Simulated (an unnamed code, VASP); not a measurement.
# NaTaO3 in two plane-wave programs, part 2 of 2

One calculation is typed for both programs; each brings its own data sets. How far apart do they land? The cell is taken from a series of runs on this material, whose earlier steps may have relaxed, scaled, displaced or heated it; both programs get it as it stands.

VASP 6.6.1 and the unnamed code.

So far. Step 2 (VASP: single point, PBE): The run ends at a pressure of 0.47 GPa, with forces up to 0.047 eV/Å.

**3. The unnamed code: single point, PBE**

Level of this step: the unnamed code beside VASP: Kohn-Sham DFT, plane waves, PBE (unnamed code).

Unnamed-code runs on PAW files that the input asks for by source.

The same cell, functional, mesh and smearing now go to the unnamed code, which takes its cutoff from its data sets.

input.yaml reads:

```yaml
crystal:
  lattice:
    - [5.5786238334, 0.0, 0.0]
    - [0.0, 7.8573524557, 0.0]
    - [0.0, 0.0, 5.5241704776]
  atoms:
    - { symbol: Na, position: [0.518, 0.25, 0.0023] }
    - { symbol: Na, position: [0.482, 0.75, 0.9977] }
    - { symbol: Na, position: [0.982, 0.75, 0.5023] }
    - { symbol: Na, position: [0.018, 0.25, 0.4977] }
    - { symbol: Ta, position: [0.0, 0.0, 0.0] }
    - { symbol: Ta, position: [0.0, 0.5, 0.0] }
    - { symbol: Ta, position: [0.5, 0.0, 0.5] }
    - { symbol: Ta, position: [0.5, 0.5, 0.5] }
    - { symbol: O, position: [0.9899, 0.25, 0.9384] }
    - { symbol: O, position: [0.0101, 0.75, 0.0616] }
    - { symbol: O, position: [0.5101, 0.75, 0.4384] }
    - { symbol: O, position: [0.4899, 0.25, 0.5616] }
    - { symbol: O, position: [0.2845, 0.031, 0.2143] }
    - { symbol: O, position: [0.7155, 0.531, 0.7857] }
    - { symbol: O, position: [0.2155, 0.969, 0.7143] }
    - { symbol: O, position: [0.7845, 0.469, 0.2857] }
    - { symbol: O, position: [0.7155, 0.969, 0.7857] }
    - { symbol: O, position: [0.2845, 0.469, 0.2143] }
    - { symbol: O, position: [0.7845, 0.031, 0.2857] }
    - { symbol: O, position: [0.2155, 0.531, 0.7143] }
kpoints:
  mp_grid: { grid: [4, 4, 4] }
scf:
  occupations: { method: fermi_dirac, width: 0.02 }
  n_extra_bands: 14
hamiltonian:
  xc: pbe
  pseudopotentials: { kind: paw, source: dft }
output:
  forces: true
  core_levels:
    shells: { Na: ["1s"], Ta: ["4f"], O: ["1s"] }
    counted_from: conduction_bottom
    add_spin: false
```

Started as:

```console
$ dft run input.yaml --threads 4 --pin off --max-ram 10240MiB --backend cpu --events-out ev --progress --plain --runs-dir out
```

Numbers of over 12 decimals in the logs are rounded to 6 here.

The program printed:

```text
scf.n_extra_bands = 14 over 108 filled bands (N_el = 216.0): the run solves 122 bands
Engine: dft, aarch64-unknown-linux-gnu
Pseudopotentials: kind: paw
Pseudopotential: Na, paw, valence charge 9, recommended cutoff 700 eV (normal), Na.paw
Pseudopotential: Ta, paw, valence charge 27, recommended cutoff 520 eV (normal), Ta.paw
Pseudopotential: O, paw, valence charge 6, recommended cutoff 930 eV (normal), O.paw
Functional definition: PBE
  parameter kappa = 0.804
  parameter beta = 0.066725
  exchange = pbe_x(kappa = kappa, mu = beta*pi^2/3)
  correlation = pbe_c(beta = beta)
Crystal: 20 atoms, lattice volume = 242.142 Å³
Basis set: ecut = 930 eV, 15623 PW (Γ), exchange–correlation on 128×180×128 points (8 copies of the dense FFT grid, shifted against one another)
Bands: 122, of which v1, the nominal top of the filled ones, is band 108 counted from 1 (107 counted from 0)
Symmetry: 8 space group operations
Space group: Pnma (ITA 62), of the structure as read, at distance tolerance 6.2e-5 Å
k-points: 27 of 64
Non-local potential: Na, projectors of the file, l = 0: 2, l = 1: 2, l = 2: 2, l = 3: 1
Non-local potential: Ta, projectors of the file, l = 0: 3, l = 1: 3, l = 2: 2, l = 3: 3
Non-local potential: O, projectors of the file, l = 0: 2, l = 1: 2, l = 2: 1
PAW form: soft (Blöchl's): semilocal exchange-correlation on the pseudo side does not see the compensation charge
PAW one-centre angular grid: Na, 194 points (default); XC on 64 Gauss nodes
PAW one-centre angular grid: Ta, 590 points (default); XC on 96 Gauss nodes
PAW one-centre angular grid: O, 110 points (default); XC on 64 Gauss nodes
Initial density: superposition of atomic densities (chi_scale 0.1, normalization cell, long waves kept (reshape's long-wave potential 0.00 eV rms))
Initial wavefunctions: pseudopotential atomic-orbital guess
Functional: x = pbe(κ = 0.804, μ = 0.219515), c = pbe(β = 0.066725)
SCF iter   1: F=—  HF=-79909.866086 eV  |F-HF|=—  |Δ(HF+E_count)|=         —  Δρ=9.57e-2  dr2=1.48e1  ethr=3.10e-3  ⟨swp⟩=5.1  Hψ=11000  notcnv=0  defer=23
preconditioner: auto → Resta (q_TF=auto, 2.677 Å⁻¹)  ε∞=4.0  [insulator: Δε(μ)=1.677 eV  Ē_g=18.429 eV  σ=0.020 eV  W_gap=1.00  n_scr=90 (ndim 8)  ℏωp=31.7 eV  f_vac=0.000  D(μ)=0.00/eV (n_scr^D=0)  ε∞_Penn≈4.0]
SCF iter   2: F=—  HF=-79905.450569 eV  |F-HF|=—  |Δ(HF+E_count)|=    4.42e0  Δρ=3.80e-2  dr2=2.57e0  ethr=3.10e-3  ⟨swp⟩=3.0  Hψ=7120  notcnv=0  defer=220
SCF iter   3: F=—  HF=-79904.732388 eV  |F-HF|=—  |Δ(HF+E_count)|=   7.18e-1  Δρ=2.17e-2  dr2=6.88e-1  ethr=1.19e-3  ⟨swp⟩=2.0  Hψ=5604  notcnv=0  defer=220
SCF iter   4: F=—  HF=-79904.664960 eV  |F-HF|=—  |Δ(HF+E_count)|=   6.74e-2  Δρ=5.21e-3  dr2=4.85e-2  ethr=3.19e-4  ⟨swp⟩=3.0  Hψ=6304  notcnv=0  defer=220
SCF iter   5: F=—  HF=-79904.699868 eV  |F-HF|=—  |Δ(HF+E_count)|=   3.49e-2  Δρ=2.25e-3  dr2=5.80e-3  ethr=2.25e-5  ⟨swp⟩=2.0  Hψ=6640  notcnv=0  defer=220
SCF iter   6: F=—  HF=-79904.702438 eV  |F-HF|=—  |Δ(HF+E_count)|=   2.57e-3  Δρ=7.17e-4  dr2=1.04e-3  ethr=2.69e-6  ⟨swp⟩=2.0  Hψ=6147  notcnv=0  defer=220
SCF iter   7: F=—  HF=-79904.702787 eV  |F-HF|=—  |Δ(HF+E_count)|=   3.49e-4  Δρ=1.82e-4  dr2=7.53e-5  ethr=4.83e-7  ⟨swp⟩=3.0  Hψ=7050  notcnv=0  defer=220
SCF iter   8: F=—  HF=-79904.702557 eV  |F-HF|=—  |Δ(HF+E_count)|=   2.29e-4  Δρ=9.83e-5  dr2=1.96e-5  ethr=3.49e-8  ⟨swp⟩=2.0  Hψ=6070  notcnv=0  defer=220
SCF iter   9: F=—  HF=-79904.702579 eV  |F-HF|=—  |Δ(HF+E_count)|=   2.16e-5  Δρ=4.18e-5  dr2=3.52e-6  ethr=9.10e-9  ⟨swp⟩=2.0  Hψ=4400  notcnv=0  defer=220
SCF iter  10: F=—  HF=-79904.702579 eV  |F-HF|=—  |Δ(HF+E_count)|=   1.13e-7  Δρ=1.18e-5  dr2=3.49e-7  ethr=1.63e-9  ⟨swp⟩=2.0  Hψ=5120  notcnv=0  defer=220
SCF iter  11: F=-79904.702579 eV  HF=-79904.702579 eV  |F-HF|=2.11e-8  |Δ(HF+E_count)|=   1.23e-7  Δρ=3.95e-6  dr2=2.31e-8  ethr=4.63e-11  ⟨swp⟩=11.9  Hψ=14455  notcnv=0
SCF 1 converged in 11 iterations: F = -79904.702579 eV  dr2 = 2.31e-8
  greatest PAW one-centre occupation: 0.997 electrons in one spin orbital (limit 2), on the Ta atom at site 5 (counted from 0), in its partial waves of l = 3
── core hole 1/4: 1s of Na 0 ──
── 1s of Na 0: 1070.477 eV over the cell without the hole, in 17 iterations ──
── core hole 2/4: 4f of Ta 4 ──
── 4f of Ta 4: 25.951 eV over the cell without the hole, in 15 iterations ──
── core hole 3/4: 1s of O 8 ──
── 1s of O 8: 529.660 eV over the cell without the hole, in 17 iterations ──
── core hole 4/4: 1s of O 12 ──
── 1s of O 12: 529.715 eV over the cell without the hole, in 18 iterations ──
SCF converged after 11 iterations
Free energy (F): -79904.702579 eV
Harris-Foulkes:  -79904.702579 eV  (|F-HF|=2.11e-8)
Internal energy: -79904.702579 eV  (E = F + TS)
E sigma→0 (E₀):  -79904.702579 eV
Fermi energy:    9.989671 eV
--- Per-component energies (eV) ---
  E_band       = -2016.650924
  E_kinetic    = 5915.404296
  E_local      = -54870.363786  (includes V_loc(G=0)·N_el)
  E_nonlocal   = 11610.998482
  E_hartree    = 18899.209550
  E_xc         = -3780.367744
  E_vxc        = -2948.576067  (∫ρ·V_xc dr)
  E_paw        = -32464.647570  (= ΣΔE_a)
  E_vpaw       = 477.482266  (= ΣTr[D̂ρ^β])
  E_aug_tail   = -0.000013  (compensation charges beyond the density's cutoff)
  E_ewald      = -25214.935796
  E_smearing   = -0.000000  (= −TS)
  E_closure    = -0.000000  (closes the sum)
  Σ components = -79904.702579   (vs F -79904.702579, Δ=0.00e0)
--- Forces (eV/Å), atoms counted from 1 ---
  atom   1  Na     0.00962304     0.00000000     0.00112626
  atom   2  Na    -0.00962304     0.00000000    -0.00112626
  atom   3  Na    -0.00962304     0.00000000     0.00112626
  atom   4  Na     0.00962304     0.00000000    -0.00112626
  atom   5  Ta     0.00000000     0.00000000     0.00000000
  atom   6  Ta     0.00000000     0.00000000    -0.00000000
  atom   7  Ta     0.00000000     0.00000000    -0.00000000
  atom   8  Ta     0.00000000     0.00000000     0.00000000
  atom   9  O     -0.02775543     0.00000000     0.01360507
  atom  10  O      0.02775543     0.00000000    -0.01360507
  atom  11  O      0.02775543     0.00000000     0.01360507
  atom  12  O     -0.02775543     0.00000000    -0.01360507
  atom  13  O      0.02205392     0.00908649     0.03730572
  atom  14  O     -0.02205392     0.00908649    -0.03730572
  atom  15  O     -0.02205392    -0.00908649     0.03730572
  atom  16  O      0.02205392    -0.00908649    -0.03730572
  atom  17  O     -0.02205392    -0.00908649    -0.03730572
  atom  18  O      0.02205392    -0.00908649     0.03730572
  atom  19  O      0.02205392     0.00908649    -0.03730572
  atom  20  O     -0.02205392     0.00908649     0.03730572
  max |Σ_I F_I| component: 1.39e-17 eV/Å
--- Band table (eV; the first three rows and the last of 27) ---
  k-point 0: bands = [... 104 lower, 8.4664, 8.5267, 8.5939, 8.6577, 11.3202, 11.3205, 11.4017, 11.4705, ... 10 higher]
  k-point 1: bands = [... 104 lower, 8.4373, 8.4790, 8.5152, 8.6156, 11.7542, 11.7955, 12.0953, 12.1553, ... 10 higher]
  k-point 2: bands = [... 104 lower, 8.2039, 8.2039, 8.3570, 8.3570, 12.6787, 12.6787, 12.7027, 12.7027, ... 10 higher]
  k-point 26: bands = [... 104 lower, 8.2590, 8.2590, 8.2590, 8.2590, 12.6857, 12.6857, 12.6857, 12.6857, ... 10 higher]
--- Core levels from the conduction bottom, as differences alone (as output.core_levels.counted_from types it; a hole's nearest image at 5.5 Å) ---
  the holes have no spin, as output.core_levels.add_spin types it
  atom         alike  shell      binding/eV   shift/eV difference/eV images/eV   SCF
  Na 0             4     1s               –     +0.000      1070.477         –    17
  Ta 4             4     4f               –     +0.000        25.951         –    15
  O 8              4     1s               –     +0.000       529.660         –    17
  O 12             8     1s               –     +0.055       529.715         –    18
  the dataset of Na with a 1s hole: scattering error 0.013 eV; free atom: scalar-relativistic, large components
  the dataset of Ta with a 4f hole: scattering error 0.004 eV; free atom: Dirac core, large and small components
  the two lines of Ta's 4f: 4f5/2 +1.080 eV and 4f7/2 -0.810 eV off its levels, 3 : 4 in strength
  the dataset of O with a 1s hole: scattering error 0.000 eV (0.000 eV in the local channel); free atom: scalar-relativistic, large components
```

Run time: 14 min. Hardware: 4 threads of Arm Neoverse V1, shared host; peak memory 3.8 GiB.

**4. Side by side**

Known differences besides the potentials themselves: the data sets hold 216 valence electrons in the unnamed code (on PAW files that the input asks for by source) and 144 in VASP; the cutoff is 930 eV in the unnamed code and 520 eV in VASP. Total energies have different zeros and are not compared.

The two programs side by side:

| quantity | unnamed code | VASP | difference |
| --- | --- | --- | --- |
| gap on the k mesh (eV) | 2.662 | 2.605 | +0.057 |

The largest component of a force difference here is 14 meV/Å. A gap on the mesh is an upper bound, since the band edges may lie between its points; neither run holds spin-orbit coupling, which can move the band edges of a compound of Ta.

**5. What came out**

| Quantity | Value |
| --- | --- |
| difference in gap on the k mesh (single point, PBE) | 0.057 eV |
| r.m.s. force difference (single point, PBE) | 6.4 meV/Å |

**Reading.** The difference in gap on the k mesh is 0.057 eV (single point, PBE), within the 0.08 eV picked in this series as the mark of a large difference. The data sets hold unlike numbers of valence electrons (216 in the unnamed code and 144 in VASP), so part of the differences may come from the potentials. How closely two codes agree says nothing of how well the functional describes the real material.

[Lines on the potential files, build, host, timing and source positions are cut from VASP's logs without a mark.]

[Logs are printed without paths, hosts, clocks, repeated set-up lines and the standing remarks that a program may print on its own settings, such as how far it seeks lower states.]

[Hosts, paths, dates, database ids (printed as entryN), source tags and the programs' standing remarks are cut or masked in the printed files.]

[VASP runs that did not converge can be left out without a line of their own.]
